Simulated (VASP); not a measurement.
# LiBH4 (Ama2) in VASP: a series of runs

LiBH4 is run at these levels: r2SCAN; tasks: single point, relaxation of cell and atoms.

Program: VASP 6.6.1. These are calculated values, not measurements. Logs are shortened: lines on timing, memory, paths and dates and some standing lists are left out, and cuts for length are marked.

### 1 The cell of the first run

Symmetry: Ama2, No. 40, orthorhombic system. The conventional cell has a = 6.274 Å, b = 5.650 Å, c = 5.643 Å, α = 90.00°, β = 90.00°, γ = 90.00°. H (site symmetry m) has 1 B at 1.21 Å within 1.6 Å. Within 1.6 Å of H (site symmetry 1) lie 1 B at 1.22 Å. H (site symmetry m) has 1 B at 1.22 Å within 1.6 Å. Li (site symmetry 2) has 8 H at 2.00 to 2.35 Å and 2 B at 2.46 Å within 2.6 Å. B (site symmetry m) has 4 H at 1.21 to 1.22 Å within 1.6 Å.

### 2 Single point, r2SCAN

Input file POSCAR:

```
LiBH4
1.0
   -6.2737647631      0.0000000000      0.0000000000
    0.0000000000     -2.8252072380      2.8213148480
    0.0000000000      2.8252072380      2.8213148480
H Li B
8 2 2
Direct
    0.7500000000      0.1699963241      0.7445941639
    0.2500000000      0.7445941639      0.1699963241
    0.9078626196      0.8355843939      0.4661928871
    0.0921373804      0.4661928871      0.8355843939
    0.5921373804      0.8355843939      0.4661928871
    0.4078626196      0.4661928871      0.8355843939
    0.7500000000      0.2288468994      0.2696843486
    0.2500000000      0.2696843486      0.2288468994
    0.0000000000      0.0094327572      0.0094327572
    0.5000000000      0.0094327572      0.0094327572
    0.7500000000      0.0126695851      0.4841886025
    0.2500000000      0.4841886025      0.0126695851
```

Input file INCAR.step1:

```
SYSTEM = LiBH4
  PREC = Accurate
  ENCUT = 520
  ISMEAR = -1
  SIGMA = 0.1
  LREAL = .FALSE.
  LASPH = .TRUE.
  NELM = 100
  NBANDS = 22
  GGA = PE
  ALGO = Normal
  EDIFF = 1E-4
  LWAVE = .TRUE.
  LCHARG = .FALSE.
```

Input file INCAR.step2:

```
SYSTEM = LiBH4
  PREC = Accurate
  ENCUT = 520
  EDIFF = 1E-6
  ISMEAR = -1
  SIGMA = 0.1
  LREAL = .FALSE.
  LASPH = .TRUE.
  NELM = 100
  ALGO = Normal
  ISIF = 2
  LWAVE = .FALSE.
  LCHARG = .TRUE.
  METAGGA = R2SCAN
  LMIXTAU = .TRUE.
  LELF = .TRUE.
  LVHAR = .TRUE.
  NBANDS = 22
  ISTART = 1
```

Input file KPOINTS:

```
Automatic mesh
0
G
  3 5 5
  0 0 0
```

Potentials or basis: VASP PAW PBE potentials, release 64 (H, Li_sv, B).

Command:

```console
> cat potpaw_PBE.64/H/POTCAR potpaw_PBE.64/Li_sv/POTCAR potpaw_PBE.64/B/POTCAR > POTCAR
> cp INCAR.step1 INCAR
> mpirun -np 1 vasp_std > vasp.out
> cp INCAR.step2 INCAR
> mpirun -np 1 vasp_std > vasp.out
```

OUTCAR:

```text
SYSTEM = LiBH4
   PREC = Accurate
   ENCUT = 520
   EDIFF = 1E-6
   ISMEAR = -1
   LREAL = .FALSE.
   LASPH = .TRUE.
   NELM = 100
   ISIF = 2
   METAGGA = R2SCAN
   ISTART = 1

 ion  position               nearest neighbor table
   1  0.750  0.170  0.745-  11 1.21
   2  0.250  0.745  0.170-  12 1.21
   3  0.908  0.836  0.466-  11 1.22
   4  0.092  0.466  0.836-  12 1.22
   5  0.592  0.836  0.466-  11 1.22
   6  0.408  0.466  0.836-  12 1.22
   7  0.750  0.229  0.270-  11 1.22
   8  0.250  0.270  0.229-  12 1.22
   9  0.000  0.009  0.009-
  10  0.500  0.009  0.009-
  11  0.750  0.013  0.484-   1 1.21   7 1.22   5 1.22   3 1.22
  12  0.250  0.484  0.013-   2 1.21   8 1.22   6 1.22   4 1.22

  LATTYP: Found a base centered orthorhombic cell.
 ALAT       =     5.6426296960
 B/A-ratio  =     1.0013796369
 C/A-ratio  =     1.1118512291

  Lattice vectors:

 A1 = (   0.0000000000,  -2.8252072380,   2.8213148480)
 A2 = (   0.0000000000,   2.8252072380,   2.8213148480)
 A3 = (  -6.2737647631,   0.0000000000,   0.0000000000)

Analysis of symmetry for initial positions (statically):
=====================================================================
 Subroutine PRICEL returns:
 Original cell was already a primitive cell.

 Routine SETGRP: Setting up the symmetry group for a
 base centered orthorhombic supercell.

 Subroutine GETGRP returns: Found  4 space group operations
 (whereof  2 operations were pure point group operations)
 out of a pool of  8 trial point group operations.

The static configuration has the point symmetry C_2 .
 The point group associated with its full space group is C_2v.

Analysis of symmetry for dynamics (positions and initial velocities):
=====================================================================
 Subroutine PRICEL returns:
 Original cell was already a primitive cell.

 Routine SETGRP: Setting up the symmetry group for a
 base centered orthorhombic supercell.

 Subroutine GETGRP returns: Found  4 space group operations
 (whereof  2 operations were pure point group operations)
 out of a pool of  8 trial point group operations.

The dynamic configuration has the point symmetry C_2 .
 The point group associated with its full space group is C_2v.

 Subroutine INISYM returns: Found  4 space group operations
 (whereof  2 operations are pure point group operations),
 and found     1 'primitive' translations

----------------------------------------------------------------------------------------

                                     Primitive cell

  volume of cell :     100.0138

  direct lattice vectors                    reciprocal lattice vectors
    -6.273764763  0.000000000  0.000000000    -0.159393927  0.000000000  0.000000000
     0.000000000 -2.825207238  2.821314848     0.000000000 -0.176978168  0.177222333
     0.000000000  2.825207238  2.821314848     0.000000000  0.176978168  0.177222333

  length of vectors
     6.273764763  3.992695006  3.992695006     0.159393927  0.250457635  0.250457635

  position of ions in fractional coordinates (direct lattice)
     0.750000000  0.169996324  0.744594164
     0.250000000  0.744594164  0.169996324
     0.907862620  0.835584394  0.466192887
     0.092137380  0.466192887  0.835584394
     0.592137380  0.835584394  0.466192887
     0.407862620  0.466192887  0.835584394
     0.750000000  0.228846899  0.269684349
     0.250000000  0.269684349  0.228846899
     0.000000000  0.009432757  0.009432757
     0.500000000  0.009432757  0.009432757
     0.750000000  0.012669585  0.484188602
     0.250000000  0.484188602  0.012669585

  ion indices of the primitive-cell ions
   primitive index   ion index
                 1           1
                 2           2
                 3           3
                 4           4
                 5           5
                 6           6
                 7           7
                 8           8
                 9           9
                10          10
                11          11
                12          12

----------------------------------------------------------------------------------------

 KPOINTS: Automatic mesh

Automatic generation of k-mesh.
 Grid dimensions read from file:
 generate k-points for:    3    5    5

 Generating k-lattice:

  Cartesian coordinates                     Fractional coordinates (reciprocal lattice)
    -0.053131309  0.000000000  0.000000000     0.333333333  0.000000000  0.000000000
     0.000000000 -0.035395634  0.035444467     0.000000000  0.200000000  0.000000000
     0.000000000  0.035395634  0.035444467     0.000000000  0.000000000  0.200000000

  Length of vectors
     0.053131309  0.050091527  0.050091527

  Shift w.r.t. Gamma in fractional coordinates (k-lattice)
     0.000000000  0.000000000  0.000000000

 Subroutine IBZKPT returns following result:
 ===========================================

 Found     18 irreducible k-points:

 Following reciprocal coordinates:
            Coordinates               Weight
  0.000000  0.000000  0.000000      1.000000
  0.333333  0.000000  0.000000      2.000000
  0.000000  0.200000  0.000000      4.000000
  0.333333  0.200000  0.000000      8.000000
  0.000000  0.400000  0.000000      4.000000
  0.333333  0.400000  0.000000      8.000000
[... 10 lines left out ...]
  0.000000 -0.400000  0.400000      2.000000
  0.333333 -0.400000  0.400000      4.000000
   k-points           NKPTS =     18   k-points in BZ     NKDIM =     18   number of bands    NBANDS=     22
   number of dos      NEDOS =    301   number of ions     NIONS =     12
   total plane-waves  NPLWV =  43200
   dimension x,y,z NGX =    48 NGY =   30 NGZ =   30
   dimension x,y,z NGXF=    96 NGYF=   60 NGZF=   60
   ions per type =               8   2   2
   NGX,Y,Z   is equivalent  to a cutoff of  12.72, 12.49, 12.49 a.u.
   NGXF,Y,Z  is equivalent  to a cutoff of  25.44, 24.98, 24.98 a.u.
 SYSTEM =  LiBH4
   PREC   = accura    normal or accurate (medium, high low for compatibility)
   ISTART =      1    job   : 0-new  1-cont  2-samecut
   ICHARG =      0    charge: 1-file 2-atom 10-const
   ISPIN  =      1    spin polarized calculation?
   LNONCOLLINEAR =      F non collinear calculations
   LSORBIT =      F    spin-orbit coupling
   LASPH  =      T    aspherical Exc in radial PAW
   ENCUT  =  520.0 eV  38.22 Ry    6.18 a.u.  11.67  7.42  7.42*2*pi/ulx,y,z
   NELM   =    100;   NELMIN=  2; NELMDL=  0     # of ELM steps
   EDIFF  = 0.1E-05   stopping-criterion for ELM
   LREAL  =      F    real-space projection
   EDIFFG = 0.1E-04   stopping-criterion for IOM
   NSW    =      0    number of steps for IOM
   IBRION =     -1    ionic relax: 0-MD 1-quasi-New 2-CG
   NFREE  =      0    steps in history (QN), initial steepest desc. (CG)
   ISIF   =      2    stress and relaxation
   ISYM   =      2    0-nonsym 1-usesym 2-fastsym
   POTIM  = 0.5000    time-step for ionic-motion
   TEBEG  =    0.0;   TEEND  =   0.0 temperature during run
   PSTRESS=    0.0 pullay stress
   NELECT =      20.0000    total number of electrons
   NUPDOWN=      -1.0000    fix difference up-down
   EMIN   =  10.00;   EMAX   =-10.00  energy-range for DOS
   EFERMI =   0.00;   METHOD = LEGACY
   ISMEAR =    -1;   SIGMA  =   0.10  broadening in eV -4-tet -1-fermi 0-gaus
   EFERMI_NEDOS =   21; number of points for ismear=-14 and -15
   IALGO  =     38    algorithm
   IMIX   =      4    mixing-type and parameters
     AMIX     =   0.40;   BMIX     =  1.00
     AMIX_MAG =   1.60;   BMIX_MAG =  1.00
  volume/ion in A,a.u.               =       8.33        56.24
  Fermi-wavevector in a.u.,A,eV,Ry     =   0.957337  1.809104 12.469657  0.916494
  Thomas-Fermi vector in A             =   2.086346
   LORBIT       =      0    0 simple, 1 ext, 2 COOP (PROOUT), +10 PAW based schemes
   METAGGA = R2SCAN    functional components
   LHFCALC =     F    Hartree Fock is set to
   AEXX    =    0.0000 exact exchange contribution
   IVDW    =     0    specifies the selected vdW correction
   LEPSILON=     F    determine dielectric tensor
   LRPA    =     F    only Hartree local field effects (RPA)
 non-spin polarized calculation
  energy-cutoff  :      520.00
  volume of cell :      100.01
 maximum number of plane-waves:      2719
 NGX is ok and might be reduce to    48
   NGX = 23   NGY = 15   NGZ = 15

 number of electron      19.9999997 magnetization

 Free energy of the ion-electron system (eV)
  ---------------------------------------------------
  ext. energy  EPLUGINS =         0.00000000
  ---------------------------------------------------
  free energy    TOTEN  =       -51.41025959 eV

  energy without entropy =      -51.41025959  energy(sigma->0) =      -51.41025959

 E-fermi :  -1.0275     XC(G=0):  -8.0346

 val. band max:       -3.3489801073   @ k =   0.0000   0.4000   0.0000
 cond. band min:       2.7835464776   @ k =   0.0000  -0.4000   0.4000
 fundamental gap:      6.1325265849
 Fermi energy:        -1.0274553886

 k-point     1 :       0.0000    0.0000    0.0000
  band No.  band energies     occupation
      1     -48.0412      2.00000
      2     -48.0363      2.00000
      3     -10.8368      2.00000
      4      -9.8504      2.00000
      5      -5.4936      2.00000
      6      -4.5734      2.00000
[... 14 lines left out ...]
     21      10.3958      0.00000
     22      11.2858      0.00000

 k-point     2 :       0.3333    0.0000    0.0000
  band No.  band energies     occupation
      1     -48.0399      2.00000
      2     -48.0375      2.00000
      3     -10.6358      2.00000
      4     -10.1546      2.00000
      5      -4.9833      2.00000
      6      -4.3783      2.00000
[... 14 lines left out ...]
     21      10.2409      0.00000
     22      10.4734      0.00000
[... 373 lines left out ...]
     21      11.3031      0.00000
     22      11.3411      0.00000

 k-point    18 :       0.3333   -0.4000    0.4000
  band No.  band energies     occupation
      1     -48.0394      2.00000
      2     -48.0371      2.00000
      3      -9.6109      2.00000
      4      -9.5005      2.00000
      5      -5.6865      2.00000
      6      -5.5041      2.00000
[... 14 lines left out ...]
     21      11.2614      0.00000
     22      12.3358      0.00000

------------------------ aborting loop because EDIFF is reached ----------------------------------------

  FORCE on cell =-STRESS in cart. coord.  units (eV):
  Direction    XX          YY          ZZ          XY          YZ          ZX
  --------------------------------------------------------------------------------------
  -------------------------------------------------------------------------------------
  Total       -0.2511503     -0.1848384     -0.1671558      0.0000000      0.0000000      0.0000000
  in kB       -4.0233159     -2.9610286     -2.6777616      0.0000000      0.0000000      0.0000000
  external PRESSURE =      -3.2207020 kB  Pullay stress =       0.0000000 kB

 VOLUME and BASIS-vectors are now :
 -----------------------------------------------------------------------------
  energy-cutoff  :      520.00
  volume of cell :      100.01
      direct lattice vectors                 reciprocal lattice vectors
    -6.273764763  0.000000000  0.000000000    -0.159393927  0.000000000  0.000000000
     0.000000000 -2.825207238  2.821314848     0.000000000 -0.176978168  0.177222333
     0.000000000  2.825207238  2.821314848     0.000000000  0.176978168  0.177222333

 POSITION                                       TOTAL-FORCE (eV/Angst)
 -----------------------------------------------------------------------------------
     -4.70532      1.62336      2.58035         0.000000      0.016211      0.025724
     -1.56844     -1.62336      2.58035         0.000000     -0.016211      0.025724
     -5.69572     -1.04361      3.67272        -0.023120      0.005595     -0.013670
     -0.57805      1.04361      3.67272         0.023120     -0.005595     -0.013670
     -3.71493     -1.04361      3.67272         0.023120      0.005595     -0.013670
     -2.55883      1.04361      3.67272        -0.023120     -0.005595     -0.013670
     -4.70532      0.11537      1.40651        -0.000000     -0.027885     -0.009443
     -1.56844     -0.11537      1.40651         0.000000      0.027885     -0.009443
      0.00000      0.00000      0.05323         0.000000     -0.000000      0.018660
     -3.13688      0.00000      0.05323         0.000000     -0.000000      0.018660
     -4.70532      1.33214      1.40179         0.000000      0.002163     -0.007602
     -1.56844     -1.33214      1.40179         0.000000     -0.002163     -0.007602
 -----------------------------------------------------------------------------------
    total drift:                               -0.000000      0.000002      0.041444

  FREE ENERGIE OF THE ION-ELECTRON SYSTEM (eV)
  ---------------------------------------------------
  free  energy   TOTEN  =       -51.4102595890 eV

  energy  without entropy=      -51.4102595889  energy(sigma->0) =      -51.41025959
```

It took 76 s on 1 thread of Intel Xeon 6975P-C (Granite Rapids), shared host; peak memory 0.21 GiB.

What came out:

- Free energy: -51.4103 eV
- Largest force: 0.030 eV/Å
- Band gap on the k mesh: 6.13 eV, indirect (least direct gap 6.81 eV)

Forces in eV/Å, atoms in the order of the input:
```
H    0.000  0.016  0.026
H    0.000 -0.016  0.026
H   -0.023  0.006 -0.014
H    0.023 -0.006 -0.014
H    0.023  0.006 -0.014
H   -0.023 -0.006 -0.014
H    0.000 -0.028 -0.009
H    0.000  0.028 -0.009
Li   0.000  0.000  0.019
Li   0.000  0.000  0.019
B    0.000  0.002 -0.008
B    0.000 -0.002 -0.008
```

Levels at points of the mesh, in eV from the valence-band top:
| k point | band 7 | band 8 | band 9 | band 10 | band 11 | band 12 | band 13 | band 14 |
| --- | --- | --- | --- | --- | --- | --- | --- | --- |
| (0.00, 0.00, 0.00) | -0.77 | -0.20 | -0.19 | -0.06 | 6.75 | 8.00 | 9.21 | 9.54 |

Caveat: the cutoff is under 1.25 times the usual one of these potentials, so pressure, stress and relaxed cells hold a basis-set (Pulay) error; the PAW data sets were made with another functional, which shifts forces and pressure a little. A k mesh can miss the band edges.

### 3 Relaxation of cell and atoms, r2SCAN

This run uses another cell than the first one, of 7.49 Å³/atom, 0.899 times its volume.

Input file POSCAR:

```
LiBH4
1.0
   -6.4329050600      0.0000000000      0.0000000000
    0.0000000000     -2.6467134300      2.6391827400
    0.0000000000      2.6467134300      2.6391827400
H Li B
8 2 2
Direct
    0.7500000000      0.1960200000      0.7549000000
    0.2500000000      0.7549000000      0.1960200000
    0.9037600000      0.8226300000      0.4722500000
    0.0962400000      0.4722500000      0.8226300000
    0.5962400000      0.8226300000      0.4722500000
    0.4037600000      0.4722500000      0.8226300000
    0.7500000000      0.2399000000      0.2508600000
    0.2500000000      0.2508600000      0.2399000000
    0.0000000000      0.0000000000      0.0000000000
    0.5000000000      0.0000000000      0.0000000000
    0.7500000000      0.0160000000      0.4849600000
    0.2500000000      0.4849600000      0.0160000000
```

Input file INCAR.step1:

```
SYSTEM = LiBH4
ALGO = Normal
EDIFF = 1E-4
ENCUT = 600
GGA = PE
ISMEAR = -1
LASPH = .TRUE.
LCHARG = .FALSE.
LREAL = .FALSE.
LWAVE = .TRUE.
NELM = 100
PREC = Accurate
SIGMA = 0.1
```

Input file INCAR.step2:

```
SYSTEM = LiBH4
ALGO = Normal
EDIFF = 1E-6
EDIFFG = -0.01
ENCUT = 600
IBRION = 2
ISIF = 3
ISMEAR = -1
ISTART = 1
LASPH = .TRUE.
LCHARG = .FALSE.
LMIXTAU = .TRUE.
LREAL = .FALSE.
LWAVE = .FALSE.
METAGGA = R2SCAN
NELM = 100
NSW = 60
PREC = Accurate
SIGMA = 0.1
```

Input file KPOINTS:

```
k-points
0
G
  3 5 5
  0 0 0
```

Potentials or basis: VASP PAW PBE potentials, release 64 (H, Li_sv, B).

Command:

```console
> cat potpaw_PBE.64/H/POTCAR potpaw_PBE.64/Li_sv/POTCAR potpaw_PBE.64/B/POTCAR > POTCAR
> cp INCAR.step1 INCAR
> mpirun -np 1 vasp_std > vasp.out
> cp INCAR.step2 INCAR
> mpirun -np 1 vasp_std > vasp.out
```

Wall time 42 min (1 thread of Intel Xeon 6975P-C (Granite Rapids), shared host); peak memory 0.22 GiB.

Results (log left out):

* Free energy: -51.4130 eV
* Relaxed volume: 8.17 Å³/atom
* Relaxed cell: a = 6.235 Å, b = 3.966 Å, c = 3.966 Å, α = 89.70°, β = 90.00°, γ = 90.00°
* Space group after relaxing (to 0.05 Å): Ama2 (No. 40)
* Energy gained by relaxing: 11.0 meV/atom
* Ionic steps: 51
* Pressure after relaxing: 0.0 GPa
* Largest force after relaxing: 0.009 eV/Å
* Band gap on the k mesh: 6.08 eV, indirect (least direct gap 6.80 eV)

Forces on the atoms (eV/Å):
```
H    0.000  0.002  0.003
H    0.000 -0.002  0.003
H    0.001 -0.003  0.001
H   -0.001  0.003  0.001
H   -0.001 -0.003  0.001
H    0.001  0.003  0.001
H    0.000 -0.003  0.001
H    0.000  0.003  0.001
Li   0.000  0.000  0.003
Li   0.000  0.000  0.003
B    0.000  0.002 -0.008
B    0.000 -0.002 -0.008
```

The path:
| step | energy change (eV) | largest force (eV/Å) | pressure (GPa) | volume (Å³) |
| --- | --- | --- | --- | --- |
| 1 | 0.0000 | 0.2081 | 1.61 | 89.87 |
| 3 | -0.0676 | 0.4549 | 2.18 | 93.74 |
| 5 | -0.0993 | 0.2708 | 0.71 | 96.83 |
| 7 | -0.1112 | 0.1477 | -0.41 | 98.30 |
| 9 | -0.1211 | 0.0636 | -0.39 | 98.79 |
| 11 | -0.1220 | 0.0840 | -0.39 | 99.01 |
| 13 | -0.1235 | 0.0737 | -0.14 | 98.80 |
| 15 | -0.1268 | 0.1079 | 0.25 | 98.16 |
| 17 | -0.1286 | 0.0420 | 0.10 | 98.02 |
| 19 | -0.1297 | 0.0510 | -0.06 | 97.80 |
| 21 | -0.1299 | 0.0837 | -0.09 | 97.68 |
| 23 | -0.1306 | 0.0260 | 0.09 | 97.51 |
| 25 | -0.1306 | 0.0233 | 0.11 | 97.50 |
| 27 | -0.1308 | 0.0494 | 0.09 | 97.68 |
| 29 | -0.1310 | 0.0186 | 0.05 | 97.85 |
| 31 | -0.1311 | 0.0177 | 0.01 | 97.97 |
| 33 | -0.1312 | 0.0214 | -0.16 | 98.51 |
| 35 | -0.1313 | 0.0131 | -0.07 | 98.40 |
| 37 | -0.1314 | 0.0112 | -0.03 | 98.39 |
| 39 | -0.1315 | 0.0346 | -0.01 | 98.33 |
| 41 | -0.1315 | 0.0297 | -0.01 | 98.31 |
| 43 | -0.1317 | 0.0152 | 0.00 | 98.22 |
| 45 | -0.1317 | 0.0160 | 0.01 | 98.16 |
| 47 | -0.1318 | 0.0126 | 0.01 | 98.12 |
| 49 | -0.1319 | 0.0119 | 0.02 | 98.06 |
| 51 | -0.1319 | 0.0086 | 0.03 | 98.06 |

Final structure:
```
H Li B
1.0
    -6.23528    0.00000    0.00000
     0.00000   -2.79676    2.81169
     0.00000    2.79676    2.81169
H Li B
8 2 2
Direct
  0.75000 0.17346 0.74417
  0.25000 0.74417 0.17346
  0.90888 0.83477 0.46836
  0.09112 0.46836 0.83477
  0.59112 0.83477 0.46836
  0.40888 0.46836 0.83477
  0.75000 0.22950 0.26557
  0.25000 0.26557 0.22950
  0.00000 0.00793 0.00793
  0.50000 0.00793 0.00793
  0.75000 0.01323 0.48434
  0.25000 0.48434 0.01323
```

Levels at points of the mesh, in eV from the valence-band top:
| k point | band 7 | band 8 | band 9 | band 10 | band 11 | band 12 | band 13 | band 14 |
| --- | --- | --- | --- | --- | --- | --- | --- | --- |
| (0.00, 0.00, 0.00) | -0.82 | -0.20 | -0.19 | -0.07 | 6.74 | 8.07 | 9.23 | 9.55 |

Caveat: the cutoff is under 1.25 times the usual one of these potentials, so pressure, stress and relaxed cells hold a basis-set (Pulay) error; the PAW data sets were made with another functional, which shifts forces and pressure a little. Zero-point motion and thermal expansion aren't in these numbers.
